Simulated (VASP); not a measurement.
# MoPd (R-3m) in VASP: single point with r2SCAN

Aim: the single point of MoPd with r2SCAN.

Program: VASP 6.6.1. These are calculated values, not measurements. Logs are shortened: lines on timing, memory, paths and dates and some standing lists are left out, and cuts for length are marked.

## Step 1: The cell of the first run

It takes space group R-3m (No. 166, trigonal). The conventional cell has a = 2.751 Å, b = 2.751 Å, c = 13.814 Å, α = 90.00°, β = 90.00°, γ = 120.00°. Mo (site symmetry -3m) has 6 Mo at 2.75 Å and 6 Pd at 2.80 Å within 3.6 Å. Pd (site symmetry -3m) has 6 Pd at 2.75 Å and 6 Mo at 2.80 Å within 3.6 Å.

## Step 2: Single point, r2SCAN

POSCAR reads:

```
MoPd
1.0
    1.3756668271      0.7942414477      4.6046014335
   -1.3756668271      0.7942414477      4.6046014335
    0.0000000000     -1.5884833912      4.6046013480
Mo Pd
1 1
Direct
    0.0000000000      0.0000000000      0.0000000000
    0.5000000000      0.5000000000      0.5000000000
```

INCAR.step1 reads:

```
  ALGO = Normal
  EDIFF = 1E-4
  ENCUT = 520
  GGA = PE
  ISMEAR = 0
  LASPH = True
  LCHARG = False
  LREAL = False
  LWAVE = True
  NBANDS = 19
  NELM = 100
  PREC = Accurate
  SIGMA = 0.1
```

INCAR.step2 reads:

```
  ALGO = Normal
  EDIFF = 1E-6
  ENCUT = 520
  ISIF = 2
  ISMEAR = 0
  ISTART = 1
  LASPH = True
  LCHARG = False
  LMIXTAU = True
  LREAL = False
  LWAVE = False
  METAGGA = R2SCAN
  NBANDS = 19
  NELM = 100
  PREC = Accurate
  SIGMA = 0.1
```

KPOINTS reads:

```
k-points
0
Gamma
  18 18 18
```

Potentials or basis: VASP PAW PBE potentials, release 64 (Mo_sv, Pd).

On the command line:

```console
$ cat potpaw_PBE.64/Mo_sv/POTCAR potpaw_PBE.64/Pd/POTCAR > POTCAR
$ cp INCAR.step1 INCAR
$ mpirun -np 1 vasp_std > vasp.out
$ cp INCAR.step2 INCAR
$ mpirun -np 1 vasp_std > vasp.out
```

OUTCAR:

```text
EDIFF = 1E-6
   ENCUT = 520
   ISIF = 2
   ISMEAR = 0
   ISTART = 1
   LASPH = True
   LREAL = False
   METAGGA = R2SCAN
   NELM = 100
   PREC = Accurate

 ion  position               nearest neighbor table
   1  0.000  0.000  0.000-   2 2.80   2 2.80   2 2.80   2 2.80   2 2.80   2 2.80
   2  0.500  0.500  0.500-   1 2.80   1 2.80   1 2.80   1 2.80   1 2.80   1 2.80

  LATTYP: Found a trigonal (rhomboedric) cell.
 ALAT       =     4.8708965353
 COS(alpha) =     0.8404713405

  Lattice vectors:

 A1 = (   1.3756668271,   0.7942414477,   4.6046014335)
 A2 = (  -1.3756668271,   0.7942414477,   4.6046014335)
 A3 = (   0.0000000000,  -1.5884833912,   4.6046013480)

Analysis of symmetry for initial positions (statically):
=====================================================================
 Subroutine PRICEL returns:
 Original cell was already a primitive cell.

 Routine SETGRP: Setting up the symmetry group for a
 trigonal (rhombohedral) supercell.

 Subroutine GETGRP returns: Found 12 space group operations
 (whereof 12 operations were pure point group operations)
 out of a pool of 12 trial point group operations.

The static configuration has the point symmetry D_3d.

Analysis of symmetry for dynamics (positions and initial velocities):
=====================================================================
 Subroutine PRICEL returns:
 Original cell was already a primitive cell.

 Routine SETGRP: Setting up the symmetry group for a
 trigonal (rhombohedral) supercell.

 Subroutine GETGRP returns: Found 12 space group operations
 (whereof 12 operations were pure point group operations)
 out of a pool of 12 trial point group operations.

The dynamic configuration has the point symmetry D_3d.

 Subroutine INISYM returns: Found 12 space group operations
 (whereof 12 operations are pure point group operations),
 and found     1 'primitive' translations

----------------------------------------------------------------------------------------

                                     Primitive cell

  volume of cell :      30.1863

  direct lattice vectors                    reciprocal lattice vectors
     1.375666827  0.794241448  4.604601434     0.363460098  0.209843783  0.072391362
    -1.375666827  0.794241448  4.604601434    -0.363460098  0.209843783  0.072391362
     0.000000000 -1.588483391  4.604601348     0.000000000 -0.419687574  0.072391340

  length of vectors
     4.870896535  4.870896535  4.870896535     0.425885155  0.425885155  0.425885155

  position of ions in fractional coordinates (direct lattice)
     0.000000000  0.000000000  0.000000000
     0.500000000  0.500000000  0.500000000

  ion indices of the primitive-cell ions
   primitive index   ion index
                 1           1
                 2           2

----------------------------------------------------------------------------------------

 KPOINTS: k-points

Automatic generation of k-mesh.
 Grid dimensions read from file:
 generate k-points for:   18   18   18

 Generating k-lattice:

  Cartesian coordinates                     Fractional coordinates (reciprocal lattice)
     0.020192228  0.011657988  0.004021742     0.055555556 -0.000000000  0.000000000
    -0.020192228  0.011657988  0.004021742    -0.000000000  0.055555556  0.000000000
     0.000000000 -0.023315976  0.004021741    -0.000000000 -0.000000000  0.055555556

  Length of vectors
     0.023660286  0.023660286  0.023660286

  Shift w.r.t. Gamma in fractional coordinates (k-lattice)
     0.000000000  0.000000000  0.000000000

 Subroutine IBZKPT returns following result:
 ===========================================

 Found    580 irreducible k-points:

 Following reciprocal coordinates:
            Coordinates               Weight
  0.000000  0.000000  0.000000      1.000000
  0.055556 -0.000000  0.000000      6.000000
  0.111111 -0.000000  0.000000      6.000000
  0.166667 -0.000000  0.000000      6.000000
  0.222222  0.000000  0.000000      6.000000
  0.277778  0.000000  0.000000      6.000000
[... 16 lines left out ...]
 -0.277778  0.055556 -0.000000     12.000000
 -0.222222  0.055556 -0.000000     12.000000
 [... further k-points ...]
   k-points           NKPTS =    580   k-points in BZ     NKDIM =    580   number of bands    NBANDS=     19
   number of dos      NEDOS =    301   number of ions     NIONS =      2
   total plane-waves  NPLWV =  46656
   dimension x,y,z NGX =    36 NGY =   36 NGZ =   36
   dimension x,y,z NGXF=    72 NGYF=   72 NGZF=   72
   ions per type =               1   1
   NGX,Y,Z   is equivalent  to a cutoff of  12.29, 12.29, 12.29 a.u.
   NGXF,Y,Z  is equivalent  to a cutoff of  24.57, 24.57, 24.57 a.u.
 SYSTEM =  unknown system
   PREC   = accura    normal or accurate (medium, high low for compatibility)
   ISTART =      1    job   : 0-new  1-cont  2-samecut
   ICHARG =      0    charge: 1-file 2-atom 10-const
   ISPIN  =      1    spin polarized calculation?
   LNONCOLLINEAR =      F non collinear calculations
   LSORBIT =      F    spin-orbit coupling
   LASPH  =      T    aspherical Exc in radial PAW
   ENCUT  =  520.0 eV  38.22 Ry    6.18 a.u.   9.06  9.06  9.06*2*pi/ulx,y,z
   NELM   =    100;   NELMIN=  2; NELMDL=  0     # of ELM steps
   EDIFF  = 0.1E-05   stopping-criterion for ELM
   LREAL  =      F    real-space projection
   EDIFFG = 0.1E-04   stopping-criterion for IOM
   NSW    =      0    number of steps for IOM
   IBRION =     -1    ionic relax: 0-MD 1-quasi-New 2-CG
   NFREE  =      0    steps in history (QN), initial steepest desc. (CG)
   ISIF   =      2    stress and relaxation
   ISYM   =      2    0-nonsym 1-usesym 2-fastsym
   POTIM  = 0.5000    time-step for ionic-motion
   TEBEG  =    0.0;   TEEND  =   0.0 temperature during run
   PSTRESS=    0.0 pullay stress
   NELECT =      24.0000    total number of electrons
   NUPDOWN=      -1.0000    fix difference up-down
   EMIN   =  10.00;   EMAX   =-10.00  energy-range for DOS
   EFERMI =   0.00;   METHOD = LEGACY
   ISMEAR =     0;   SIGMA  =   0.10  broadening in eV -4-tet -1-fermi 0-gaus
   EFERMI_NEDOS =   21; number of points for ismear=-14 and -15
   IALGO  =     38    algorithm
   IMIX   =      4    mixing-type and parameters
     AMIX     =   0.40;   BMIX     =  1.00
     AMIX_MAG =   1.60;   BMIX_MAG =  1.00
  volume/ion in A,a.u.               =      15.09       101.85
  Fermi-wavevector in a.u.,A,eV,Ry     =   1.516616  2.865988 31.295071  2.300123
  Thomas-Fermi vector in A             =   2.625981
   LORBIT       =      0    0 simple, 1 ext, 2 COOP (PROOUT), +10 PAW based schemes
   METAGGA = R2SCAN    functional components
   LHFCALC =     F    Hartree Fock is set to
   AEXX    =    0.0000 exact exchange contribution
   IVDW    =     0    specifies the selected vdW correction
   LEPSILON=     F    determine dielectric tensor
   LRPA    =     F    only Hartree local field effects (RPA)
 non-spin polarized calculation
 Gauss-broadening in eV      SIGMA  =   0.10
  energy-cutoff  :      520.00
  volume of cell :       30.19
 maximum number of plane-waves:       825
   NGX = 19   NGY = 19   NGZ = 19

 number of electron      24.0000000 magnetization

 Free energy of the ion-electron system (eV)
  ---------------------------------------------------
  ext. energy  EPLUGINS =         0.00000000
  ---------------------------------------------------
  free energy    TOTEN  =       -48.75859882 eV

  energy without entropy =      -48.74897993  energy(sigma->0) =      -48.75378938

 E-fermi :  11.4977     XC(G=0): -14.5078

 val. band max:       11.4930440494   @ k =   0.4444   0.1667   0.0000
 cond. band min:      11.5034212296   @ k =  -0.2222   0.0556   0.0556
 fundamental gap:      0.0103771802
 Fermi energy:        11.4977249142

 k-point     1 :       0.0000    0.0000    0.0000
  band No.  band energies     occupation
      1     -51.5468      2.00000
      2     -24.9957      2.00000
      3     -24.0892      2.00000
      4     -24.0892      2.00000
      5       3.6737      2.00000
      6       5.5678      2.00000
[... 11 lines left out ...]
     18      25.6152      0.00000
     19      27.1426      0.00000

 k-point     2 :       0.0556   -0.0000    0.0000
  band No.  band energies     occupation
      1     -51.5401      2.00000
      2     -24.9897      2.00000
      3     -24.1328      2.00000
      4     -24.0989      2.00000
      5       3.7911      2.00000
      6       5.6589      2.00000
[... 11 lines left out ...]
     18      25.8877      0.00000
     19      27.2987      0.00000

 k-point     3 :       0.1111   -0.0000    0.0000
  band No.  band energies     occupation
      1     -51.5208      2.00000
      2     -24.9725      2.00000
      3     -24.2574      2.00000
      4     -24.1270      2.00000
      5       4.1313      2.00000
      6       5.9142      2.00000
[... 11 lines left out ...]
     18      26.6248      0.00000
     19      27.7102      0.00000

 k-point     4 :       0.1667   -0.0000    0.0000
  band No.  band energies     occupation
      1     -51.4910      2.00000
      2     -24.9459      2.00000
      3     -24.4454      2.00000
      4     -24.1696      2.00000
      5       4.6553      2.00000
      6       6.2714      2.00000
[... 11 lines left out ...]
     18      27.3389      0.00000
     19      28.2254      0.00000

 k-point     5 :       0.2222    0.0000    0.0000
  band No.  band energies     occupation
      1     -51.4543      2.00000
      2     -24.9131      2.00000
      3     -24.6715      2.00000
      4     -24.2216      2.00000
      5       5.2873      2.00000
      6       6.5887      2.00000
[... 11 lines left out ...]
     18      26.3702      0.00000
     19      28.3361      0.00000
[... 334 lines left out ...]
      2     -25.3523      2.00000
      3     -24.8050      2.00000
      4     -24.4102      2.00000
      5       6.1330      2.00000
      6       6.7129      2.00000
[... 11 lines left out ...]
     18      24.5054      0.00000
     19      24.7031      0.00000

 k-point    22 :      -0.3333    0.0556    0.0000
  band No.  band energies     occupation
      1     -51.3589      2.00000
      2     -25.2121      2.00000
      3     -24.8275      2.00000
      4     -24.3734      2.00000
      5       6.1980      2.00000
      6       6.7827      2.00000
[... 11 lines left out ...]
     18      23.6656      0.00000
     19      25.9122      0.00000

 k-point    23 :      -0.2778    0.0556   -0.0000
  band No.  band energies     occupation
      1     -51.3929      2.00000
      2     -25.0205      2.00000
      3     -24.8577      2.00000
      4     -24.3234      2.00000
      5       6.1127      2.00000
      6       6.7256      2.00000
[... 11 lines left out ...]
     18      24.0883      0.00000
     19      26.9189      0.00000

 k-point    24 :      -0.2222    0.0556   -0.0000
  band No.  band energies     occupation
      1     -51.4312      2.00000
      2     -24.8920      2.00000
      3     -24.7987      2.00000
      4     -24.2662      2.00000
      5       5.6391      2.00000
      6       6.6943      2.00000
[... 11 lines left out ...]
     18      25.6821      0.00000
     19      27.7595      0.00000

 [... further k-points ...]
[... 5 lines left out ...]
  --------------------------------------------------------------------------------------
  -------------------------------------------------------------------------------------
  Total        0.1040000      0.1040000      0.3081402      0.0000000     -0.0000000      0.0000000
  in kB        5.5199457      5.5199457     16.3549687      0.0000000     -0.0000004      0.0000000
  external PRESSURE =       9.1316200 kB  Pullay stress =       0.0000000 kB

 VOLUME and BASIS-vectors are now :
 -----------------------------------------------------------------------------
  energy-cutoff  :      520.00
  volume of cell :       30.19
      direct lattice vectors                 reciprocal lattice vectors
     1.375666827  0.794241448  4.604601434     0.363460098  0.209843783  0.072391362
    -1.375666827  0.794241448  4.604601434    -0.363460098  0.209843783  0.072391362
     0.000000000 -1.588483391  4.604601348     0.000000000 -0.419687574  0.072391340

 POSITION                                       TOTAL-FORCE (eV/Angst)
 -----------------------------------------------------------------------------------
      0.00000      0.00000      0.00000         0.000000     -0.000000      0.000000
      0.00000     -0.00000      6.90690        -0.000000      0.000000     -0.000000
 -----------------------------------------------------------------------------------
    total drift:                                0.000000     -0.000000      0.000000

  FREE ENERGIE OF THE ION-ELECTRON SYSTEM (eV)
  ---------------------------------------------------
  free  energy   TOTEN  =       -48.7585988177 eV

  energy  without entropy=      -48.7489799340  energy(sigma->0) =      -48.75378938
```

Wall time 25 min (1 thread of Intel Xeon 6975P-C, shared host); peak memory 0.49 GiB.

Results:

| Quantity | Value |
| --- | --- |
| Free energy | -48.7586 eV |
| Pressure | 0.9 GPa |
| Band gap on the k mesh | zero (bands 12 and 13 overlap by 2.61 eV) |

Stress tensor (GPa, compression positive):
```
0.55 0.00 0.00
0.00 0.55 0.00
0.00 0.00 1.64
```

Levels at points of the mesh, in eV from the Fermi level:
```
           k point  band 9  band 10  band 11  band 12  band 13  band 14  band 15  band 16
(0.00, 0.00, 0.00)   -2.81    -2.55    -2.55    -0.13    -0.13     0.52     2.79     2.79
(0.50, 0.00, 0.00)   -3.24    -2.58    -1.13    -0.64     1.08     3.88     4.54     6.22
(0.50, 0.50, 0.00)   -2.86    -0.65     0.42     0.89     2.31     2.69     3.51     4.56
(0.50, 0.50, 0.50)   -3.34    -2.14    -2.05    -2.05    -0.66    -0.66     2.26     2.26
```

Caveat: the PAW data sets were made with another functional, which shifts forces and pressure a little.
